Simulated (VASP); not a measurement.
# A VASP study of SmS (r2SCAN + U): structure first, properties next, part 4 of 8

What structure and properties does r2SCAN + U give SmS, and how near are they to the measured ones? The start is a cell from a database of measured crystal structures.

VASP 6.6.1, plane waves and PAW; the level of theory is named at each step.

Still holding for the runs below: The cell holds one magnetic atom, so no antiferromagnetic order fits into it. The k-mesh is coarse for a metal. DFT+U on an f shell has many metastable occupations, and no search among them was made.

So far, moment of the cell, from the last line of the log (μB): step 2 (full relaxation (r2SCAN + U)) 5.87; step 3 (second relaxation) 5.87. The relaxed cell has a = 5.845 Å (conventional setting).

The database entry behind the starting cell differs from later determinations by our own check (inexact against later determinations), so it need not match the best structure at ambient conditions.

## Step 5: Band structure (r2SCAN + U)

This step: r2SCAN, DFT+U (Sm f 6 eV), spin-polarised from a ferromagnetic start; plane waves and PAW (Sm, S) (VASP 6.6.1).

The mesh alone shows little of the dispersion and can miss band extrema, so KPOINTS_OPT adds a path through the symmetry points after the self-consistent cycle.

File INCAR:

```
SYSTEM = SmS
PREC = Accurate
ENCUT = 450
EDIFF = 1E-06
NELM = 150
ISMEAR = 0
SIGMA = 0.05
LREAL = .FALSE.
ALGO = Normal
METAGGA = R2SCAN
LASPH = .TRUE.
NBANDS = 24
ISPIN = 2
MAGMOM = 5.454 -0.083
LDAU = .TRUE.
LDAUTYPE = 2
LDAUL = 3 -1
LDAUU = 6 0
LDAUJ = 0 0
LDAUPRINT = 1
LMAXMIX = 6
AMIX = 0.2
BMIX = 1E-04
AMIX_MAG = 0.8
BMIX_MAG = 1E-04
LORBIT = 11
LWAVE = .FALSE.
LCHARG = .FALSE.
KPAR = 2
```

File POSCAR:

```
SmS
1.0
    0.0000000000      2.9225601002      2.9225601002
    2.9225601002      0.0000000000      2.9225601002
    2.9225601002      2.9225601002      0.0000000000
Sm S
1 1
Direct
    0.5000000000      0.5000000000      0.5000000000
    0.0000000000      0.0000000000      0.0000000000
```

File KPOINTS:

```
Automatic mesh
0
Gamma
7 7 7
0 0 0
```

File KPOINTS_OPT:

```
Line mode
16
Line-mode
Reciprocal
  0.00000000   0.00000000   0.00000000 GAMMA
  0.50000000   0.00000000   0.50000000 X

  0.50000000   0.00000000   0.50000000 X
  0.50000000   0.25000000   0.75000000 W

  0.50000000   0.25000000   0.75000000 W
  0.37500000   0.37500000   0.75000000 K

  0.37500000   0.37500000   0.75000000 K
  0.00000000   0.00000000   0.00000000 GAMMA

  0.00000000   0.00000000   0.00000000 GAMMA
  0.50000000   0.50000000   0.50000000 L

  0.50000000   0.50000000   0.50000000 L
  0.62500000   0.25000000   0.62500000 U

  0.62500000   0.25000000   0.62500000 U
  0.50000000   0.25000000   0.75000000 W

  0.50000000   0.25000000   0.75000000 W
  0.50000000   0.50000000   0.50000000 L

  0.50000000   0.50000000   0.50000000 L
  0.37500000   0.37500000   0.75000000 K

  0.62500000   0.25000000   0.62500000 U
  0.50000000   0.00000000   0.50000000 X
```

PAW data sets: Sm and S (PBE family, release 64).

On the command line:

```sh
$ mpirun -np 2 vasp_std
```

The log of the run:

```text
[... set-up lines as in an earlier step ...]
 entering main loop
       N       E                     dE             d eps       ncg     rms          rms(c)
DAV:   1     0.938415724298E+02    0.93842E+02   -0.73172E+03  2720   0.312E+03
DAV:   2    -0.291438045729E+02   -0.12299E+03   -0.11176E+03  2800   0.361E+02
DAV:   3    -0.440438719860E+02   -0.14900E+02   -0.14483E+02  3344   0.844E+01
DAV:   4    -0.457152377698E+02   -0.16714E+01   -0.15629E+01  3472   0.202E+01
DAV:   5    -0.458521598270E+02   -0.13692E+00   -0.13667E+00  3136   0.658E+00    0.915E+01
DAV:   6    -0.468029307602E+02   -0.95077E+00   -0.32569E+01  2600   0.866E+01    0.510E+01
DAV:   7    -0.460953187521E+02    0.70761E+00   -0.53235E+00  2728   0.469E+01    0.335E+01
DAV:   8    -0.462384288716E+02   -0.14311E+00   -0.10504E+00  3288   0.108E+01    0.208E+01
DAV:   9    -0.465842206445E+02   -0.34579E+00   -0.13352E+00  2976   0.146E+01    0.125E+01
DAV:  10    -0.468684566455E+02   -0.28424E+00   -0.89315E-01  3424   0.746E+00    0.650E+00
DAV:  11    -0.467879737044E+02    0.80483E-01   -0.30163E-01  2536   0.163E+01    0.415E+00
DAV:  12    -0.469336133316E+02   -0.14564E+00   -0.37907E-01  3376   0.102E+01    0.401E+00
DAV:  13    -0.469049286620E+02    0.28685E-01   -0.88335E-02  2656   0.117E+01    0.156E+00
DAV:  14    -0.468966361935E+02    0.82925E-02   -0.35703E-02  3416   0.428E+00    0.530E-01
DAV:  15    -0.468969601642E+02   -0.32397E-03   -0.34850E-03  3592   0.989E-01    0.440E-01
DAV:  16    -0.468972348016E+02   -0.27464E-03   -0.64983E-03  2624   0.147E+00    0.298E-01
DAV:  17    -0.468970024273E+02    0.23237E-03   -0.15877E-03  3336   0.494E-01    0.205E-01
DAV:  18    -0.468970489556E+02   -0.46528E-04   -0.65417E-05  3576   0.121E-01    0.173E-01
DAV:  19    -0.468969582975E+02    0.90658E-04   -0.30690E-04  2728   0.154E-01    0.143E-01
DAV:  20    -0.468969885235E+02   -0.30226E-04   -0.72471E-05  3160   0.251E-01    0.844E-02
DAV:  21    -0.468970138775E+02   -0.25354E-04   -0.34595E-05  3560   0.160E-01    0.476E-02
DAV:  22    -0.468970162286E+02   -0.23510E-05   -0.19127E-05  3136   0.286E-02    0.212E-02
DAV:  23    -0.468970169114E+02   -0.68285E-06   -0.10719E-06  1544   0.962E-03
   1 F= -.46897017E+02 E0= -.46894068E+02  d E =-.589751E-02  mag=     5.8725
 Start KPOINTS_OPT (optional k-point list driver)
k-point batch [1-20\160]
       N       E                     dE             ncg
DAV:   1     0.467564910881E+02   -0.89022E+04     2760
DAV:   2    -0.254554954571E+04   -0.25923E+04     2896
DAV:   3    -0.282826551511E+04   -0.28272E+03     3152
DAV:   4    -0.285819176261E+04   -0.29926E+02     3576
DAV:   5    -0.286017167652E+04   -0.19799E+01     3016
DAV:   6    -0.286035234424E+04   -0.18067E+00     3096
DAV:   7    -0.286036811582E+04   -0.15772E-01     2952
DAV:   8    -0.286036909549E+04   -0.97967E-03     3056
DAV:   9    -0.286036919540E+04   -0.99913E-04     2816
DAV:  10    -0.286036920396E+04   -0.85542E-05     2216
DAV:  11    -0.286036920462E+04   -0.66048E-06     1816
[...]
k-point batch [141-160\160]
       N       E                     dE             ncg
DAV:   1    -0.681432458480E+02   -0.14771E+05     2744
DAV:   2    -0.253383521399E+04   -0.24657E+04     2792
DAV:   3    -0.281845305514E+04   -0.28462E+03     3280
DAV:   4    -0.284614316105E+04   -0.27690E+02     3512
DAV:   5    -0.284816275477E+04   -0.20196E+01     3160
DAV:   6    -0.284834411675E+04   -0.18136E+00     2976
DAV:   7    -0.284836415640E+04   -0.20040E-01     3024
DAV:   8    -0.284836537004E+04   -0.12136E-02     2992
DAV:   9    -0.284836550115E+04   -0.13111E-03     3040
DAV:  10    -0.284836551029E+04   -0.91374E-05     2312
DAV:  11    -0.284836551147E+04   -0.11798E-05     2016
DAV:  12    -0.284836551160E+04   -0.12567E-06     1776
```

The job ended after 5 min (2 MPI ranks of Intel Xeon 6975P-C (Granite Rapids), shared host; peak memory 0.45 GiB).

Parts of OUTCAR (step 5):

```text
   k-points           NKPTS =     20   k-points in BZ     NKDIM =     20   number of bands    NBANDS=     24

   NELECT =      22.0000    total number of electrons

atom =   1  type =  1  l = 3

 onsite density matrix

spin component  1

  0.8191 -0.0000  0.2099 -0.0000 -0.0000 -0.0000 -0.0000
 -0.0000  0.9830 -0.0000  0.0000 -0.0000  0.0000  0.0000
  0.2099 -0.0000  0.7107 -0.0000 -0.0000  0.0000 -0.0000
 -0.0000  0.0000 -0.0000  0.9816  0.0000 -0.0000 -0.0000
 -0.0000 -0.0000 -0.0000  0.0000  0.7107  0.0000 -0.2099
 -0.0000  0.0000  0.0000 -0.0000  0.0000  0.5481  0.0000
 -0.0000  0.0000 -0.0000 -0.0000 -0.2099  0.0000  0.8191

spin component  2

  0.0024 -0.0000  0.0011 -0.0000 -0.0000  0.0000 -0.0000
 -0.0000  0.0001  0.0000 -0.0000  0.0000  0.0000  0.0000
  0.0011  0.0000  0.0018 -0.0000  0.0000 -0.0000  0.0000
 -0.0000 -0.0000 -0.0000  0.0032  0.0000 -0.0000 -0.0000
 -0.0000  0.0000  0.0000  0.0000  0.0018 -0.0000 -0.0011
  0.0000  0.0000 -0.0000 -0.0000 -0.0000  0.0010 -0.0000
 -0.0000  0.0000  0.0000 -0.0000 -0.0011 -0.0000  0.0024

 occupancies and eigenvectors

  o =  0.0001  v =  0.0000  0.0000  0.0000  0.0000  0.0000  0.0000  0.0000  0.0000  1.0000 -0.0000  0.0000 -0.0000 -0.0000 -0.0000      0.0000  0.0000  0.0000  0.0000  0.0000  0.0000  0.0000  0.0000  0.0000  0.0000  0.0000  0.0000  0.0000  0.0000
  o =  0.0010  v =  0.0000  0.0000  0.0000  0.0000  0.0000  0.0000  0.0000  0.0129  0.0000 -0.0167 -0.0000  0.7904  0.0021  0.6122      0.0000  0.0000  0.0000  0.0000  0.0000  0.0000  0.0000  0.0000  0.0000  0.0000  0.0000  0.0000  0.0000  0.0000
  o =  0.0010  v =  0.0000  0.0000  0.0000  0.0000  0.0000  0.0000  0.0000  0.6122 -0.0000 -0.7904  0.0000 -0.0167 -0.0017 -0.0129      0.0000  0.0000  0.0000  0.0000  0.0000  0.0000  0.0000  0.0000  0.0000  0.0000  0.0000  0.0000  0.0000  0.0000
  o =  0.0010  v =  0.0000  0.0000  0.0000  0.0000  0.0000  0.0000  0.0000 -0.0010 -0.0000  0.0013 -0.0000  0.0017 -1.0000  0.0013      0.0000  0.0000  0.0000  0.0000  0.0000  0.0000  0.0000  0.0000  0.0000  0.0000  0.0000  0.0000  0.0000  0.0000
  o =  0.0032  v =  0.0000  0.0000  0.0000  0.0000  0.0000  0.0000  0.0000 -0.0074  0.0000 -0.0057 -1.0000  0.0015  0.0000 -0.0020      0.0000  0.0000  0.0000  0.0000  0.0000  0.0000  0.0000  0.0000  0.0000  0.0000  0.0000  0.0000  0.0000  0.0000
  o =  0.0032  v =  0.0000  0.0000  0.0000  0.0000  0.0000  0.0000  0.0000 -0.7895 -0.0000 -0.6116  0.0094  0.0306  0.0000 -0.0395      0.0000  0.0000  0.0000  0.0000  0.0000  0.0000  0.0000  0.0000  0.0000  0.0000  0.0000  0.0000  0.0000  0.0000
  o =  0.0032  v =  0.0000  0.0000  0.0000  0.0000  0.0000  0.0000  0.0000 -0.0395 -0.0000 -0.0306 -0.0020 -0.6116 -0.0000  0.7896      0.0000  0.0000  0.0000  0.0000  0.0000  0.0000  0.0000  0.0000  0.0000  0.0000  0.0000  0.0000  0.0000  0.0000
  o =  0.5481  v = -0.0013  0.0000  0.0016  0.0000  0.7657 -0.2488  0.5931  0.0000  0.0000  0.0000  0.0000  0.0000  0.0000  0.0000      0.0000  0.0000  0.0000  0.0000  0.0000  0.0000  0.0000  0.0000  0.0000  0.0000  0.0000  0.0000  0.0000  0.0000
  o =  0.5481  v = -0.6124 -0.0000  0.7906  0.0000 -0.0020 -0.0015 -0.0015  0.0000  0.0000  0.0000  0.0000  0.0000  0.0000  0.0000      0.0000  0.0000  0.0000  0.0000  0.0000  0.0000  0.0000  0.0000  0.0000  0.0000  0.0000  0.0000  0.0000  0.0000
  o =  0.5481  v = -0.0013 -0.0000  0.0017 -0.0000  0.1967  0.9685  0.1524  0.0000  0.0000  0.0000  0.0000  0.0000  0.0000  0.0000      0.0000  0.0000  0.0000  0.0000  0.0000  0.0000  0.0000  0.0000  0.0000  0.0000  0.0000  0.0000  0.0000  0.0000
  o =  0.9816  v = -0.0010 -0.0000 -0.0008 -1.0000 -0.0038 -0.0000  0.0049  0.0000  0.0000  0.0000  0.0000  0.0000  0.0000  0.0000      0.0000  0.0000  0.0000  0.0000  0.0000  0.0000  0.0000  0.0000  0.0000  0.0000  0.0000  0.0000  0.0000  0.0000
  o =  0.9816  v =  0.0002 -0.0000  0.0001 -0.0062  0.6124 -0.0000 -0.7906  0.0000  0.0000  0.0000  0.0000  0.0000  0.0000  0.0000      0.0000  0.0000  0.0000  0.0000  0.0000  0.0000  0.0000  0.0000  0.0000  0.0000  0.0000  0.0000  0.0000  0.0000
  o =  0.9816  v =  0.7906 -0.0000  0.6124 -0.0013 -0.0001 -0.0000  0.0002  0.0000  0.0000  0.0000  0.0000  0.0000  0.0000  0.0000      0.0000  0.0000  0.0000  0.0000  0.0000  0.0000  0.0000  0.0000  0.0000  0.0000  0.0000  0.0000  0.0000  0.0000
  o =  0.9830  v = -0.0000 -1.0000 -0.0000  0.0000 -0.0000 -0.0000  0.0000  0.0000  0.0000  0.0000  0.0000  0.0000  0.0000  0.0000      0.0000  0.0000  0.0000  0.0000  0.0000  0.0000  0.0000  0.0000  0.0000  0.0000  0.0000  0.0000  0.0000  0.0000

 E-fermi :   5.1026

 spin component 1
 k-point     1 :       0.0000    0.0000    0.0000
  band No.  band energies     occupation
    ...
      8       0.7855      1.00000
      9       1.0193      1.00000
     10       2.7927      1.00000
     11       2.7927      1.00000
     12       2.7927      1.00000
     13       5.1732      0.02289
     14       5.1737      0.02224
     15       5.1737      0.02224
     16       5.8490      0.00000
     17       5.8490      0.00000
    ...

 k-point     2 :       0.1429    0.0000    0.0000
  band No.  band energies     occupation
    ...
     10       2.2087      1.00000
     11       2.3825      1.00000
     12       2.3825      1.00000
     13       5.1005      0.52373
     14       5.1008      0.52076
     15       5.1747      0.02074
     16       6.0190      0.00000
     17       6.2852      0.00000
     18       6.2853      0.00000
     19       7.4662      0.00000
    ...

  Total        0.0118471      0.0118471      0.0118471     -0.0000000     -0.0000000      0.0000000
  in kB        0.3801901      0.3801901      0.3801901     -0.0000000     -0.0000000      0.0000000
  external PRESSURE =       0.3801901 kB  Pullay stress =       0.0000000 kB

  FREE ENERGIE OF THE ION-ELECTRON SYSTEM (eV)
  ---------------------------------------------------
  free  energy   TOTEN  =       -46.8970169114 eV

  energy  without entropy=      -46.8911194039  energy(sigma->0) =      -46.89406816

[... 9 parts as in an earlier step ...]

[... 14 further parts left out ...]
```

Spin-orbit coupling is off here; with elements this heavy it splits and shifts levels by tenths of an eV or more.

This step gave:

- SCF cycles: 23
- bands: 24
- Fermi energy: 5.103 eV
- pressure: 0.03802 GPa

Spin up. The electronic bands at the labelled points (eV, zero at the Fermi level; # counts the bands kept):

| point | #6 | #7 | #8 | #9 | #10 | #11 | #12 | #13 |
| --- | --- | --- | --- | --- | --- | --- | --- | --- |
| Γ | -2.31 | -2.31 | 0.07 | 0.07 | 0.07 | 0.75 | 0.75 | 0.75 |
| 0.53 of the way | -2.87 | -2.87 | -0.54 | -0.02 | 0.05 | 0.05 | 2.35 | 2.57 |
| X | -3.07 | -3.07 | -1.28 | -0.06 | 0.12 | 0.12 | 2.95 | 3.85 |
| 0.53 of the way | -3.46 | -3.37 | -0.48 | -0.07 | 0.09 | 0.32 | 3.46 | 3.62 |
| W | -3.56 | -3.56 | -0.12 | -0.12 | 0.08 | 1.73 | 1.73 | 3.85 |
| 0.53 of the way | -3.57 | -3.50 | -0.20 | -0.08 | 0.08 | 0.88 | 2.86 | 4.09 |
| K | -3.57 | -3.47 | -0.28 | -0.08 | 0.08 | 0.63 | 3.65 | 4.07 |
| 0.47 of the way | -3.46 | -3.19 | -0.08 | -0.07 | 0.06 | 1.53 | 2.01 | 2.57 |
| Γ | -2.31 | -2.31 | 0.07 | 0.07 | 0.07 | 0.75 | 0.75 | 0.75 |
| 0.53 of the way | -3.24 | -3.24 | -0.07 | -0.07 | 0.07 | 1.31 | 2.04 | 2.04 |
| L | -3.61 | -3.61 | -0.11 | -0.11 | 0.08 | 3.03 | 3.29 | 3.64 |
| 0.53 of the way | -3.59 | -3.59 | -0.12 | -0.09 | 0.07 | 1.81 | 3.02 | 3.66 |
| U | -3.57 | -3.47 | -0.28 | -0.08 | 0.08 | 0.63 | 3.65 | 4.07 |
| 0.53 of the way | -3.58 | -3.51 | -0.19 | -0.09 | 0.08 | 0.95 | 2.72 | 4.02 |
| W | -3.56 | -3.56 | -0.12 | -0.12 | 0.08 | 1.73 | 1.73 | 3.85 |
| 0.53 of the way | -3.60 | -3.59 | -0.11 | -0.10 | 0.07 | 2.09 | 2.46 | 4.00 |
| L | -3.61 | -3.61 | -0.11 | -0.11 | 0.08 | 3.03 | 3.29 | 3.64 |
| 0.53 of the way | -3.59 | -3.59 | -0.12 | -0.09 | 0.07 | 1.81 | 3.02 | 3.66 |
| K | -3.57 | -3.47 | -0.28 | -0.08 | 0.08 | 0.63 | 3.65 | 4.07 |
| jump to U | -3.57 | -3.47 | -0.28 | -0.08 | 0.08 | 0.63 | 3.65 | 4.07 |
| 0.53 of the way | -3.31 | -3.20 | -0.91 | -0.07 | 0.10 | 0.16 | 3.36 | 4.29 |
| X | -3.07 | -3.07 | -1.28 | -0.06 | 0.12 | 0.12 | 2.95 | 3.85 |

Of the projections kept (Sm, S), the largest for each band there; the rest of the weight can lie on other orbitals:

| point | #6 | #7 | #8 | #9 | #10 | #11 | #12 | #13 |
| --- | --- | --- | --- | --- | --- | --- | --- | --- |
| Γ | Sm 0.54 | Sm 0.54 | Sm 1.00 | Sm 1.00 | Sm 1.00 | Sm 1.00 | Sm 1.00 | Sm 1.00 |
| X | Sm 0.72 | Sm 0.72 | Sm 1.00 | Sm 1.00 | Sm 0.98 | Sm 0.98 | Sm 1.00 | Sm 0.75 |
| W | Sm 0.98 | Sm 0.98 | Sm 1.00 | Sm 1.00 | Sm 0.99 | Sm 0.80 | Sm 0.80 | Sm 1.00 |
| K | Sm 0.99 | Sm 0.93 | Sm 0.99 | Sm 1.00 | Sm 0.99 | Sm 0.90 | Sm 0.80 | Sm 1.00 |
| Γ | Sm 0.54 | Sm 0.54 | Sm 1.00 | Sm 1.00 | Sm 1.00 | Sm 1.00 | Sm 1.00 | Sm 1.00 |
| L | Sm 1.00 | Sm 1.00 | Sm 1.00 | Sm 1.00 | Sm 1.00 | Sm 0.73 | Sm 0.74 | Sm 0.95 |

Spin down. Electronic bands along the path, in eV, zero at the Fermi level; # counts the bands kept:

| point | #1 | #2 | #3 | #4 | #5 | #6 | #7 |
| --- | --- | --- | --- | --- | --- | --- | --- |
| Γ | -3.16 | -3.16 | -3.16 | 1.52 | 1.52 | 1.52 | 2.04 |
| 0.53 of the way | -4.96 | -3.47 | -3.47 | 0.09 | 3.23 | 3.25 | 4.11 |
| X | -4.26 | -3.49 | -3.49 | -0.64 | 3.93 | 4.70 | 5.89 |
| 0.53 of the way | -4.23 | -4.18 | -3.79 | 0.30 | 4.28 | 4.38 | 5.51 |
| W | -4.66 | -4.10 | -4.10 | 2.12 | 2.12 | 4.75 | 5.07 |
| 0.53 of the way | -4.61 | -4.19 | -4.03 | 1.16 | 3.38 | 4.96 | 5.21 |
| K | -4.57 | -4.21 | -4.02 | 0.85 | 4.25 | 5.01 | 5.20 |
| 0.47 of the way | -5.16 | -4.32 | -3.77 | 1.93 | 2.67 | 3.33 | 4.30 |
| Γ | -3.16 | -3.16 | -3.16 | 1.52 | 1.52 | 1.52 | 2.04 |
| 0.53 of the way | -4.85 | -4.02 | -4.02 | 1.84 | 2.73 | 2.73 | 4.32 |
| L | -5.85 | -4.52 | -4.52 | 3.25 | 4.07 | 4.72 | 4.72 |
| 0.53 of the way | -5.35 | -4.34 | -4.33 | 2.27 | 3.57 | 4.56 | 5.47 |
| U | -4.57 | -4.21 | -4.02 | 0.85 | 4.25 | 5.01 | 5.20 |
| 0.53 of the way | -4.62 | -4.18 | -4.03 | 1.25 | 3.22 | 4.90 | 5.19 |
| W | -4.66 | -4.10 | -4.10 | 2.12 | 2.12 | 4.75 | 5.07 |
| 0.53 of the way | -5.34 | -4.35 | -4.33 | 2.57 | 2.98 | 5.04 | 5.39 |
| L | -5.85 | -4.52 | -4.52 | 3.25 | 4.07 | 4.72 | 4.72 |
| 0.53 of the way | -5.35 | -4.34 | -4.33 | 2.27 | 3.57 | 4.56 | 5.47 |
| K | -4.57 | -4.21 | -4.02 | 0.85 | 4.25 | 5.01 | 5.20 |
| jump to U | -4.57 | -4.21 | -4.02 | 0.85 | 4.25 | 5.01 | 5.20 |
| 0.53 of the way | -4.25 | -3.82 | -3.64 | -0.26 | 4.31 | 5.12 | 5.37 |
| X | -4.26 | -3.49 | -3.49 | -0.64 | 3.93 | 4.70 | 5.89 |

Of the projections kept (Sm, S), the largest for each band there; the rest of the weight can lie on other orbitals:

| point | #1 | #2 | #3 | #4 | #5 | #6 | #7 |
| --- | --- | --- | --- | --- | --- | --- | --- |
| Γ | S 0.94 | S 0.94 | S 0.94 | Sm 1.00 | Sm 1.00 | Sm 1.00 | S 0.69 |
| X | S 0.81 | S 0.90 | S 0.90 | Sm 1.00 | Sm 1.00 | Sm 0.70 | Sm 0.90 |
| W | S 0.87 | S 0.83 | S 0.83 | Sm 0.76 | Sm 0.76 | Sm 1.00 | Sm 0.86 |
| K | S 0.85 | S 0.82 | S 0.86 | Sm 0.83 | Sm 0.74 | Sm 1.00 | Sm 0.91 |
| Γ | S 0.94 | S 0.94 | S 0.94 | Sm 1.00 | Sm 1.00 | Sm 1.00 | S 0.69 |
| L | S 0.85 | S 0.84 | S 0.84 | Sm 0.81 | Sm 0.67 | Sm 0.94 | Sm 0.94 |

The electronic bands as a text plot (rows in eV, shown from -5.9 to 6.1 only):

```
    5.9 |   *   ******** *  *     *    * **   *  *** *  *    ****
    5.4 |      *   *** **                   ****** ****   ******
    4.9 |        *** *** **  **       *** **  ****** *****  *****
    4.4 |  *  * *  **     **** *      *  *  ** *          **   *
    3.9 |    * **** *   **           *  * ** **        **** **  *
    3.4 | *  **        *  ***** *   ** * ** *   *     * *  *
    2.9 |****        *     * ***** ** * *  *     *   *** **
    2.4 |***          *     * * **** * *    *      ***     *
    1.9 |**           *   *  * **** ***      *    *
    1.4 |**          * * *    *******         *  *          *
    0.9 |  *        *   *                      **            *
    0.4 |   *                                                 *
   -0.1 |    **    *                                           *
   -0.6 |      ****                                             *
   -1.1 |
   -1.6 |
   -2.1 |
   -2.6 |
   -3.1 |***                    ****
   -3.6 | * ********         ****   **                         **
   -4.1 |  *     ***************     ***     *********     ******
   -4.6 |   *  **   ****** ** **      * ***** ******  *****  *
   -5.1 |    **           ****         *     *      **     **
   -5.6 |                               *****         *****
         Γ       X    W  K        Γ      L     U  W     L   K|U X
```

There is no gap at this level.

[end of part 4 of 8]

[Lines on the potential files, build, host, timing and source positions are cut from VASP's logs without a mark.]

[Logs are printed without paths, hosts, clocks, repeated set-up lines and the standing remarks that a program may print on its own settings, such as how far it seeks lower states.]

[Hosts, paths, dates, database ids (printed as entryN), source tags and the programs' standing remarks are cut or masked in the printed files.]

[A measured line is paired with the nearest computed mode of its activity, which favours agreement.]

[In band tables of VASP the shares of atoms and orbitals are scaled to a sum of 1 inside the atoms' spheres.]
